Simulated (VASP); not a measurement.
# YZnSi (P-6m2) in VASP: single point with r2SCAN

Aim: the single point of YZnSi with r2SCAN.

Program: VASP 6.6.1. These are calculated values, not measurements. Logs are shortened: lines on timing, memory, paths and dates and some standing lists are left out, and cuts for length are marked.

## Step 1: The cell of the first run

Symmetry: P-6m2, No. 187, hexagonal system. Conventional cell: a = 4.082 Å, b = 4.082 Å, c = 4.072 Å, α = 90.00°, β = 90.00°, γ = 120.00°. Y (site symmetry -6m2) has 6 Zn at 3.11 Å and 6 Si at 3.11 Å and 8 Y at 4.07 to 4.08 Å within 4.1 Å. Within 3.2 Å of Zn (site symmetry -6m2) lie 3 Si at 2.36 Å and 6 Y at 3.11 Å. Within 3.2 Å of Si (site symmetry -6m2) lie 3 Zn at 2.36 Å and 6 Y at 3.11 Å.

## Step 2: Single point, r2SCAN

File POSCAR:

```
YZnSi
1.0
    4.0818030000      0.0000000000      0.0000000000
   -2.0409020000      3.5349450000      0.0000000000
    0.0000000000      0.0000000000      4.0715060000
Y Zn Si
1 1 1
Direct
    0.0000000000      0.0000000000      0.0000000000
    0.3333333333      0.6666666667      0.5000000000
    0.6666666667      0.3333333333      0.5000000000
```

File INCAR.step1:

```
SYSTEM = YZnSi
PREC = Accurate ; ENCUT = 520
ISMEAR = -1 ; SIGMA = 0.01
LREAL = .False. ; LASPH = .True.
NELM = 80 ; NBANDS = 20
ISYM = 0 ; GGA = PE
ALGO = Normal ; EDIFF = 1E-4
LWAVE = .True. ; LCHARG = .False.
```

File INCAR.step2:

```
SYSTEM = YZnSi
PREC = Accurate ; ENCUT = 520
EDIFF = 1E-7 ; ISMEAR = -1
SIGMA = 0.01 ; LREAL = .False.
LASPH = .True. ; NELM = 80
ALGO = Normal ; ISIF = 2
LWAVE = .False. ; LCHARG = .True.
METAGGA = R2SCAN ; LMIXTAU = .True.
LELF = .True. ; LVHAR = .True.
NBANDS = 20 ; ISYM = 0
ISTART = 1
```

File KPOINTS:

```
Automatic mesh
0
Gamma
  7 7 6
  0.5 0.5 0.5
```

Potentials or basis: VASP PAW PBE potentials, release 64 (Y_sv, Zn, Si).

The run is started by

```console
$ cat potpaw_PBE.64/Y_sv/POTCAR potpaw_PBE.64/Zn/POTCAR potpaw_PBE.64/Si/POTCAR > POTCAR
$ cp INCAR.step1 INCAR
$ mpirun -np 1 vasp_std > vasp.out
$ cp INCAR.step2 INCAR
$ mpirun -np 1 vasp_std > vasp.out
```

OUTCAR:

```text
SYSTEM = YZnSi
   PREC = Accurate
   ENCUT = 520
   EDIFF = 1E-7
   ISMEAR = -1
   LREAL = .False.
   LASPH = .True.
   NELM = 80
   ISIF = 2
   METAGGA = R2SCAN
   ISYM = 0
   ISTART = 1

 ion  position               nearest neighbor table
   1  0.000  0.000  0.000-   3 3.11   3 3.11   2 3.11   2 3.11   3 3.11   3 3.11   2 3.11   2 3.11
                             2 3.11   3 3.11   2 3.11   3 3.11
   2  0.333  0.667  0.500-   3 2.36   3 2.36   3 2.36   1 3.11   1 3.11   1 3.11   1 3.11   1 3.11
                             1 3.11
   3  0.667  0.333  0.500-   2 2.36   2 2.36   2 2.36   1 3.11   1 3.11   1 3.11   1 3.11   1 3.11
                             1 3.11

IMPORTANT INFORMATION: All symmetrisations will be switched off!
NOSYMM: (Re-)initialisation of all symmetry stuff for point group C_1.

----------------------------------------------------------------------------------------

                                     Primitive cell

  volume of cell :      58.7476

  direct lattice vectors                    reciprocal lattice vectors
     4.081803000  0.000000000  0.000000000     0.244989775  0.141444951  0.000000000
    -2.040902000  3.534945000  0.000000000     0.000000000  0.282889833  0.000000000
     0.000000000  0.000000000  4.071506000     0.000000000  0.000000000  0.245609364

  length of vectors
     4.081803000  4.081803171  4.071506000     0.282889845  0.282889833  0.245609364

  position of ions in fractional coordinates (direct lattice)
     0.000000000  0.000000000  0.000000000
     0.333333333  0.666666667  0.500000000
     0.666666667  0.333333333  0.500000000

  ion indices of the primitive-cell ions
   primitive index   ion index
                 1           1
                 2           2
                 3           3

----------------------------------------------------------------------------------------

 KPOINTS: Automatic mesh

Automatic generation of k-mesh.
 Grid dimensions read from file:
 generate k-points for:    7    7    6

 Generating k-lattice:

  Cartesian coordinates                     Fractional coordinates (reciprocal lattice)
     0.034998539  0.020206422  0.000000000     0.142857143  0.000000000  0.000000000
     0.000000000  0.040412833  0.000000000     0.000000000  0.142857143  0.000000000
     0.000000000  0.000000000  0.040934894     0.000000000  0.000000000  0.166666667

  Length of vectors
     0.040412835  0.040412833  0.040934894

  Shift w.r.t. Gamma in fractional coordinates (k-lattice)
     0.500000000  0.500000000  0.500000000

 Subroutine IBZKPT returns following result:
 ===========================================

 Found    441 irreducible k-points:

 Following reciprocal coordinates:
            Coordinates               Weight
  0.071429  0.071429  0.083333      2.000000
 -0.071429  0.142857  0.083333      2.000000
 -0.142857  0.071429  0.083333      2.000000
 -0.071429 -0.071429  0.083333      2.000000
  0.071429 -0.142857  0.083333      2.000000
  0.142857 -0.071429  0.083333      2.000000
[... 16 lines left out ...]
  0.071429 -0.428571  0.083333      2.000000
  0.428571 -0.357143  0.083333      2.000000
 [... further k-points ...]
   k-points           NKPTS =    441   k-points in BZ     NKDIM =    441   number of bands    NBANDS=     20
   number of dos      NEDOS =    301   number of ions     NIONS =      3
   total plane-waves  NPLWV =  27000
   dimension x,y,z NGX =    30 NGY =   30 NGZ =   30
   dimension x,y,z NGXF=    60 NGYF=   60 NGZF=   60
   ions per type =               1   1   1
   NGX,Y,Z   is equivalent  to a cutoff of  12.22, 12.22, 12.25 a.u.
   NGXF,Y,Z  is equivalent  to a cutoff of  24.44, 24.44, 24.50 a.u.
 SYSTEM =  YZnSi
   PREC   = accura    normal or accurate (medium, high low for compatibility)
   ISTART =      1    job   : 0-new  1-cont  2-samecut
   ICHARG =      0    charge: 1-file 2-atom 10-const
   ISPIN  =      1    spin polarized calculation?
   LNONCOLLINEAR =      F non collinear calculations
   LSORBIT =      F    spin-orbit coupling
   LASPH  =      T    aspherical Exc in radial PAW
   ENCUT  =  520.0 eV  38.22 Ry    6.18 a.u.   7.59  7.59  7.57*2*pi/ulx,y,z
   NELM   =     80;   NELMIN=  2; NELMDL=  0     # of ELM steps
   EDIFF  = 0.1E-06   stopping-criterion for ELM
   LREAL  =      F    real-space projection
   EDIFFG = 0.1E-05   stopping-criterion for IOM
   NSW    =      0    number of steps for IOM
   IBRION =     -1    ionic relax: 0-MD 1-quasi-New 2-CG
   NFREE  =      0    steps in history (QN), initial steepest desc. (CG)
   ISIF   =      2    stress and relaxation
   ISYM   =      0    0-nonsym 1-usesym 2-fastsym
   POTIM  = 0.5000    time-step for ionic-motion
   TEBEG  =    0.0;   TEEND  =   0.0 temperature during run
   PSTRESS=    0.0 pullay stress
   NELECT =      27.0000    total number of electrons
   NUPDOWN=      -1.0000    fix difference up-down
   EMIN   =  10.00;   EMAX   =-10.00  energy-range for DOS
   EFERMI =   0.00;   METHOD = LEGACY
   ISMEAR =    -1;   SIGMA  =   0.01  broadening in eV -4-tet -1-fermi 0-gaus
   EFERMI_NEDOS =   21; number of points for ismear=-14 and -15
   IALGO  =     38    algorithm
   IMIX   =      4    mixing-type and parameters
     AMIX     =   0.40;   BMIX     =  1.00
     AMIX_MAG =   1.60;   BMIX_MAG =  1.00
  volume/ion in A,a.u.               =      19.58       132.15
  Fermi-wavevector in a.u.,A,eV,Ry     =   1.263377  2.387436 21.716537  1.596120
  Thomas-Fermi vector in A             =   2.396737
   LORBIT       =      0    0 simple, 1 ext, 2 COOP (PROOUT), +10 PAW based schemes
   METAGGA = R2SCAN    functional components
   LHFCALC =     F    Hartree Fock is set to
   AEXX    =    0.0000 exact exchange contribution
   IVDW    =     0    specifies the selected vdW correction
   LEPSILON=     F    determine dielectric tensor
   LRPA    =     F    only Hartree local field effects (RPA)
 non-spin polarized calculation
  energy-cutoff  :      520.00
  volume of cell :       58.75
 maximum number of plane-waves:      1596
   NGX = 15   NGY = 15   NGZ = 15

 number of electron      27.0000023 magnetization

 Free energy of the ion-electron system (eV)
  ---------------------------------------------------
  ext. energy  EPLUGINS =         0.00000000
  ---------------------------------------------------
  free energy    TOTEN  =       -40.15472121 eV

  energy without entropy =      -40.15433209  energy(sigma->0) =      -40.15452665

 E-fermi :   4.7814     XC(G=0): -11.3156

 val. band max:        4.7766412559   @ k =  -0.0714   0.3571  -0.2500
 cond. band min:       4.8391002558   @ k =   0.0714   0.2143  -0.4167
 fundamental gap:      0.0624590000
 Fermi energy:         4.7814446026

 k-point     1 :       0.0714    0.0714    0.0833
  band No.  band energies     occupation
      1     -39.3524      2.00000
      2     -18.7341      2.00000
      3     -18.6305      2.00000
      4     -18.6139      2.00000
      5      -5.7116      2.00000
      6      -3.3151      2.00000
[... 12 lines left out ...]
     19       8.9004      0.00000
     20      10.1858      0.00000

 k-point     2 :      -0.0714    0.1429    0.0833
  band No.  band energies     occupation
      1     -39.3524      2.00000
      2     -18.7341      2.00000
      3     -18.6305      2.00000
      4     -18.6139      2.00000
      5      -5.7116      2.00000
      6      -3.3152      2.00000
[... 12 lines left out ...]
     19       8.9004      0.00000
     20      10.1858      0.00000

 k-point     3 :      -0.1429    0.0714    0.0833
  band No.  band energies     occupation
      1     -39.3524      2.00000
      2     -18.7341      2.00000
      3     -18.6305      2.00000
      4     -18.6139      2.00000
      5      -5.7116      2.00000
      6      -3.3152      2.00000
[... 12 lines left out ...]
     19       8.9004      0.00000
     20      10.1858      0.00000

 k-point     4 :      -0.0714   -0.0714    0.0833
  band No.  band energies     occupation
      1     -39.3524      2.00000
      2     -18.7341      2.00000
      3     -18.6305      2.00000
      4     -18.6139      2.00000
      5      -5.7116      2.00000
      6      -3.3151      2.00000
[... 12 lines left out ...]
     19       8.9004      0.00000
     20      10.1858      0.00000

 k-point     5 :       0.0714   -0.1429    0.0833
  band No.  band energies     occupation
      1     -39.3524      2.00000
      2     -18.7341      2.00000
      3     -18.6305      2.00000
      4     -18.6139      2.00000
      5      -5.7116      2.00000
      6      -3.3152      2.00000
[... 12 lines left out ...]
     19       8.9004      0.00000
     20      10.1858      0.00000

 k-point     6 :       0.1429   -0.0714    0.0833
  band No.  band energies     occupation
      1     -39.3524      2.00000
      2     -18.7341      2.00000
      3     -18.6305      2.00000
      4     -18.6139      2.00000
      5      -5.7116      2.00000
      6      -3.3152      2.00000
[... 12 lines left out ...]
     19       8.9004      0.00000
     20      10.1858      0.00000

 k-point     7 :       0.2143    0.0714    0.0833
  band No.  band energies     occupation
      1     -39.3489      2.00000
      2     -18.7256      2.00000
      3     -18.6864      2.00000
      4     -18.6286      2.00000
      5      -5.1557      2.00000
      6      -3.3091      2.00000
[... 12 lines left out ...]
     19       9.8113      0.00000
     20      10.7250      0.00000
[... 277 lines left out ...]
 k-point    20 :      -0.0714    0.4286    0.0833
  band No.  band energies     occupation
      1     -39.3455      2.00000
      2     -18.7415      2.00000
      3     -18.7168      2.00000
      4     -18.6433      2.00000
      5      -4.4731      2.00000
      6      -3.1813      2.00000
[... 12 lines left out ...]
     19      10.1907      0.00000
     20      11.0473      0.00000

 k-point    21 :      -0.4286    0.3571    0.0833
  band No.  band energies     occupation
      1     -39.3455      2.00000
      2     -18.7415      2.00000
      3     -18.7168      2.00000
      4     -18.6433      2.00000
      5      -4.4731      2.00000
      6      -3.1812      2.00000
[... 12 lines left out ...]
     19      10.1907      0.00000
     20      11.0473      0.00000

 k-point    22 :      -0.3571   -0.0714    0.0833
  band No.  band energies     occupation
      1     -39.3455      2.00000
      2     -18.7415      2.00000
      3     -18.7168      2.00000
      4     -18.6433      2.00000
      5      -4.4731      2.00000
      6      -3.1812      2.00000
[... 12 lines left out ...]
     19      10.1907      0.00000
     20      11.0473      0.00000

 k-point    23 :       0.0714   -0.4286    0.0833
  band No.  band energies     occupation
      1     -39.3455      2.00000
      2     -18.7415      2.00000
      3     -18.7168      2.00000
      4     -18.6433      2.00000
      5      -4.4731      2.00000
      6      -3.1813      2.00000
[... 12 lines left out ...]
     19      10.1907      0.00000
     20      11.0473      0.00000

 k-point    24 :       0.4286   -0.3571    0.0833
  band No.  band energies     occupation
      1     -39.3455      2.00000
      2     -18.7415      2.00000
      3     -18.7168      2.00000
      4     -18.6433      2.00000
      5      -4.4731      2.00000
      6      -3.1812      2.00000
[... 12 lines left out ...]
     19      10.1907      0.00000
     20      11.0473      0.00000

 [... further k-points ...]
[... 5 lines left out ...]
  --------------------------------------------------------------------------------------
  -------------------------------------------------------------------------------------
  Total        0.0833432      0.0839610     -0.0361618      0.0005364     -0.0000000      0.0000000
  in kB        2.2729556      2.2898039     -0.9862138      0.0146279     -0.0000005      0.0000005
  external PRESSURE =       1.1921819 kB  Pullay stress =       0.0000000 kB

 VOLUME and BASIS-vectors are now :
 -----------------------------------------------------------------------------
  energy-cutoff  :      520.00
  volume of cell :       58.75
      direct lattice vectors                 reciprocal lattice vectors
     4.081803000  0.000000000  0.000000000     0.244989775  0.141444951  0.000000000
    -2.040902000  3.534945000  0.000000000     0.000000000  0.282889833  0.000000000
     0.000000000  0.000000000  4.071506000     0.000000000  0.000000000  0.245609364

 POSITION                                       TOTAL-FORCE (eV/Angst)
 -----------------------------------------------------------------------------------
      0.00000      0.00000      0.00000         0.000034     -0.000020      0.000000
     -0.00000      2.35663      2.03575         0.000136     -0.000078     -0.000000
      2.04090      1.17831      2.03575        -0.000170      0.000098      0.000000
 -----------------------------------------------------------------------------------
    total drift:                               -0.000023      0.000014     -0.000000

  FREE ENERGIE OF THE ION-ELECTRON SYSTEM (eV)
  ---------------------------------------------------
  free  energy   TOTEN  =       -40.1547212102 eV

  energy  without entropy=      -40.1543320893  energy(sigma->0) =      -40.15452665
```

It took 30 min on 1 thread of AMD EPYC 7R43 (Zen 3), shared host; peak memory 0.65 GiB.

Results:

```
Free energy            : -40.1547 eV
Pressure               : 0.1 GPa
Band gap on the k mesh : zero (an odd number of electrons rules out a gap without spin polarisation)
```

Stress tensor (GPa, compression positive):
```
 0.23  0.00  0.00
 0.00  0.23  0.00
 0.00  0.00 -0.10
```

Caveat: the PAW data sets were made with another functional, which shifts forces and pressure a little.

The gap in the log of VASP goes by the Fermi energy; the results here count the filled bands.